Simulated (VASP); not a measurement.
# LaBRh3 (Pm-3m) in VASP: a series of runs, part 2 of 2

VASP 6.6.1.

## Step 3: Single point, r2SCAN

This run uses another cell than the first one, of 16.38 Å³/atom.

Contents of POSCAR:

```
LaBRh3
1.0
    4.3425709700      0.0000000000      0.0000000000
    0.0000000000      4.3425709700      0.0000000000
    0.0000000000      0.0000000000      4.3425709700
La B Rh
1 1 3
Direct
    0.0000000000      0.0000000000      0.0000000000
    0.5000000000      0.5000000000      0.5000000000
    0.0000000000      0.5000000000      0.5000000000
    0.5000000000      0.0000000000      0.5000000000
    0.5000000000      0.5000000000      0.0000000000
```

Contents of INCAR.step1:

```
SYSTEM = LaBRh3
PREC = Accurate
ENCUT = 520
ISMEAR = -1
SIGMA = 0.1
LREAL = .False.
LASPH = .True.
NELM = 100
NBANDS = 38
GGA = PE
ALGO = Normal
EDIFF = 1E-4
LWAVE = .True.
LCHARG = .False.
```

Contents of INCAR.step2:

```
SYSTEM = LaBRh3
PREC = Accurate
ENCUT = 520
EDIFF = 1E-6
ISMEAR = -1
SIGMA = 0.1
LREAL = .False.
LASPH = .True.
NELM = 100
ALGO = Normal
ISIF = 2
LWAVE = .False.
LCHARG = .False.
METAGGA = R2SCAN
LMIXTAU = .True.
NBANDS = 38
ISTART = 1
```

Contents of KPOINTS:

```
Automatic mesh
0
Gamma
  8 8 8
  0 0 0
```

Potentials or basis: VASP PAW PBE potentials, release 64 (La, B, Rh_pv).

Launch:

```
cat potpaw_PBE.64/La/POTCAR potpaw_PBE.64/B/POTCAR potpaw_PBE.64/Rh_pv/POTCAR > POTCAR
cp INCAR.step1 INCAR
mpirun -np 1 vasp_std > vasp.out
cp INCAR.step2 INCAR
mpirun -np 1 vasp_std > vasp.out
```

OUTCAR:

```text
SYSTEM = LaBRh3
   PREC = Accurate
   ENCUT = 520
   EDIFF = 1E-6
   ISMEAR = -1
   LREAL = .False.
   LASPH = .True.
   NELM = 100
   ISIF = 2
   METAGGA = R2SCAN
   ISTART = 1

 ion  position               nearest neighbor table
   1  0.000  0.000  0.000-   3 3.07   4 3.07   5 3.07   3 3.07   4 3.07   3 3.07   5 3.07   3 3.07
                             4 3.07   5 3.07   4 3.07   5 3.07
   2  0.500  0.500  0.500-   3 2.17   4 2.17   5 2.17   5 2.17   4 2.17   3 2.17
   3  0.000  0.500  0.500-   2 2.17   2 2.17   4 3.07   5 3.07   1 3.07   5 3.07   1 3.07   4 3.07
                             1 3.07   1 3.07   4 3.07   5 3.07   5 3.07   4 3.07
   4  0.500  0.000  0.500-   2 2.17   2 2.17   3 3.07   5 3.07   1 3.07   5 3.07   1 3.07   3 3.07
                             5 3.07   5 3.07   1 3.07   3 3.07   1 3.07   3 3.07
   5  0.500  0.500  0.000-   2 2.17   2 2.17   3 3.07   4 3.07   1 3.07   3 3.07   4 3.07   1 3.07
                             4 3.07   4 3.07   1 3.07   3 3.07   3 3.07   1 3.07

  LATTYP: Found a simple cubic cell.
 ALAT       =     4.3425709700

  Lattice vectors:

 A1 = (   4.3425709700,   0.0000000000,   0.0000000000)
 A2 = (   0.0000000000,   4.3425709700,   0.0000000000)
 A3 = (   0.0000000000,   0.0000000000,   4.3425709700)

Analysis of symmetry for initial positions (statically):
=====================================================================
 Subroutine PRICEL returns:
 Original cell was already a primitive cell.

 Routine SETGRP: Setting up the symmetry group for a
 simple cubic supercell.

 Subroutine GETGRP returns: Found 48 space group operations
 (whereof 48 operations were pure point group operations)
 out of a pool of 48 trial point group operations.

The static configuration has the point symmetry O_h .

Analysis of symmetry for dynamics (positions and initial velocities):
=====================================================================
 Subroutine PRICEL returns:
 Original cell was already a primitive cell.

 Routine SETGRP: Setting up the symmetry group for a
 simple cubic supercell.

 Subroutine GETGRP returns: Found 48 space group operations
 (whereof 48 operations were pure point group operations)
 out of a pool of 48 trial point group operations.

The dynamic configuration has the point symmetry O_h .

 Subroutine INISYM returns: Found 48 space group operations
 (whereof 48 operations are pure point group operations),
 and found     1 'primitive' translations

----------------------------------------------------------------------------------------

                                     Primitive cell

  volume of cell :      81.8919

  direct lattice vectors                    reciprocal lattice vectors
     4.342570970  0.000000000  0.000000000     0.230278332  0.000000000  0.000000000
     0.000000000  4.342570970  0.000000000     0.000000000  0.230278332  0.000000000
     0.000000000  0.000000000  4.342570970     0.000000000  0.000000000  0.230278332

  length of vectors
     4.342570970  4.342570970  4.342570970     0.230278332  0.230278332  0.230278332

  position of ions in fractional coordinates (direct lattice)
     0.000000000  0.000000000  0.000000000
     0.500000000  0.500000000  0.500000000
     0.000000000  0.500000000  0.500000000
     0.500000000  0.000000000  0.500000000
     0.500000000  0.500000000  0.000000000

  ion indices of the primitive-cell ions
[... 26 lines left out ...]
     0.000000000  0.000000000  0.000000000

 Subroutine IBZKPT returns following result:
 ===========================================

 Found     35 irreducible k-points:

 Following reciprocal coordinates:
            Coordinates               Weight
  0.000000  0.000000  0.000000      1.000000
  0.125000  0.000000  0.000000      6.000000
  0.250000  0.000000  0.000000      6.000000
  0.375000  0.000000  0.000000      6.000000
  0.500000  0.000000  0.000000      3.000000
  0.125000  0.125000  0.000000     12.000000
[... 16 lines left out ...]
  0.375000  0.375000  0.125000     24.000000
  0.500000  0.375000  0.125000     24.000000
 [... further k-points ...]
   k-points           NKPTS =     35   k-points in BZ     NKDIM =     35   number of bands    NBANDS=     38
   number of dos      NEDOS =    301   number of ions     NIONS =      5
   total plane-waves  NPLWV =  32768
   dimension x,y,z NGX =    32 NGY =   32 NGZ =   32
   dimension x,y,z NGXF=    64 NGYF=   64 NGZF=   64
   ions per type =               1   1   3
   NGX,Y,Z   is equivalent  to a cutoff of  12.25, 12.25, 12.25 a.u.
   NGXF,Y,Z  is equivalent  to a cutoff of  24.50, 24.50, 24.50 a.u.
 SYSTEM =  LaBRh3
   PREC   = accura    normal or accurate (medium, high low for compatibility)
   ISTART =      1    job   : 0-new  1-cont  2-samecut
   ICHARG =      0    charge: 1-file 2-atom 10-const
   ISPIN  =      1    spin polarized calculation?
   LNONCOLLINEAR =      F non collinear calculations
   LSORBIT =      F    spin-orbit coupling
   LASPH  =      T    aspherical Exc in radial PAW
   ENCUT  =  520.0 eV  38.22 Ry    6.18 a.u.   8.07  8.07  8.07*2*pi/ulx,y,z
   NELM   =    100;   NELMIN=  2; NELMDL=  0     # of ELM steps
   EDIFF  = 0.1E-05   stopping-criterion for ELM
   LREAL  =      F    real-space projection
[... 7 lines left out ...]
   TEBEG  =    0.0;   TEEND  =   0.0 temperature during run
   PSTRESS=    0.0 pullay stress
   NELECT =      59.0000    total number of electrons
   NUPDOWN=      -1.0000    fix difference up-down
   EMIN   =  10.00;   EMAX   =-10.00  energy-range for DOS
   EFERMI =   0.00;   METHOD = LEGACY
   ISMEAR =    -1;   SIGMA  =   0.10  broadening in eV -4-tet -1-fermi 0-gaus
   EFERMI_NEDOS =   21; number of points for ismear=-14 and -15
   IALGO  =     38    algorithm
   IMIX   =      4    mixing-type and parameters
     AMIX     =   0.40;   BMIX     =  1.00
     AMIX_MAG =   1.60;   BMIX_MAG =  1.00
  volume/ion in A,a.u.               =      16.38       110.53
  Fermi-wavevector in a.u.,A,eV,Ry     =   1.467614  2.773389 29.305473  2.153891
  Thomas-Fermi vector in A             =   2.583211
   LORBIT       =      0    0 simple, 1 ext, 2 COOP (PROOUT), +10 PAW based schemes
   METAGGA = R2SCAN    functional components
   LHFCALC =     F    Hartree Fock is set to
   AEXX    =    0.0000 exact exchange contribution
   IVDW    =     0    specifies the selected vdW correction
   LEPSILON=     F    determine dielectric tensor
   LRPA    =     F    only Hartree local field effects (RPA)
 non-spin polarized calculation
  energy-cutoff  :      520.00
  volume of cell :       81.89
 maximum number of plane-waves:      2272
   NGX = 17   NGY = 17   NGZ = 17

 number of electron      59.0000048 magnetization

 Free energy of the ion-electron system (eV)
  ---------------------------------------------------
  ext. energy  EPLUGINS =         0.00000000
  ---------------------------------------------------
  free energy    TOTEN  =      -113.11996025 eV

  energy without entropy =     -113.01189647  energy(sigma->0) =     -113.06592836

 E-fermi :   9.4079     XC(G=0): -13.1152

 val. band max:        9.4047111641   @ k =   0.2500   0.2500   0.1250
 cond. band min:       9.4236970241   @ k =   0.2500   0.1250   0.0000
 fundamental gap:      0.0189858600
 Fermi energy:         9.4079197934

 k-point     1 :       0.0000    0.0000    0.0000
  band No.  band energies     occupation
      1     -38.1193      2.00000
      2     -38.1193      2.00000
      3     -38.1193      2.00000
      4     -37.7130      2.00000
      5     -37.7130      2.00000
      6     -37.7130      2.00000
[... 973 lines left out ...]
     37      13.1584      0.00000
     38      13.2343      0.00000

 [... further k-points ...]

------------------------ aborting loop because EDIFF is reached ----------------------------------------

  FORCE on cell =-STRESS in cart. coord.  units (eV):
  Direction    XX          YY          ZZ          XY          YZ          ZX
  --------------------------------------------------------------------------------------
  -------------------------------------------------------------------------------------
  Total       -4.5279235     -4.5279235     -4.5279235     -0.0000000      0.0000000     -0.0000000
  in kB      -88.5867749    -88.5867749    -88.5867749     -0.0000000      0.0000000     -0.0000000
  external PRESSURE =     -88.5867749 kB  Pullay stress =       0.0000000 kB

 VOLUME and BASIS-vectors are now :
 -----------------------------------------------------------------------------
  energy-cutoff  :      520.00
  volume of cell :       81.89
      direct lattice vectors                 reciprocal lattice vectors
     4.342570970  0.000000000  0.000000000     0.230278332  0.000000000  0.000000000
     0.000000000  4.342570970  0.000000000     0.000000000  0.230278332  0.000000000
     0.000000000  0.000000000  4.342570970     0.000000000  0.000000000  0.230278332

 POSITION                                       TOTAL-FORCE (eV/Angst)
 -----------------------------------------------------------------------------------
      0.00000      0.00000      0.00000         0.000000      0.000000      0.000000
      2.17129      2.17129      2.17129         0.000000      0.000000      0.000000
      0.00000      2.17129      2.17129         0.000000      0.000000      0.000000
      2.17129      0.00000      2.17129         0.000000      0.000000      0.000000
      2.17129      2.17129      0.00000         0.000000      0.000000      0.000000
 -----------------------------------------------------------------------------------
    total drift:                                0.000000     -0.000000     -0.000000

  FREE ENERGIE OF THE ION-ELECTRON SYSTEM (eV)
  ---------------------------------------------------
  free  energy   TOTEN  =      -113.1199602484 eV

  energy  without entropy=     -113.0118964680  energy(sigma->0) =     -113.06592836
```

It took 5 min on 1 thread of Oxide Virtual Turin-like, shared host; peak memory 0.24 GiB.

What came out:

| Property | Result |
| --- | --- |
| Free energy | -113.1200 eV |
| Pressure | -8.9 GPa |
| Band gap on the k mesh | zero (an odd number of electrons rules out a gap without spin polarisation) |

Caveat: the cell stands under tension; the PAW data sets were made with another functional, which shifts forces and pressure a little; spin-orbit coupling is left out, which moves the levels of the heavy elements.

The gap in the log of VASP goes by the Fermi energy; the results here count the filled bands.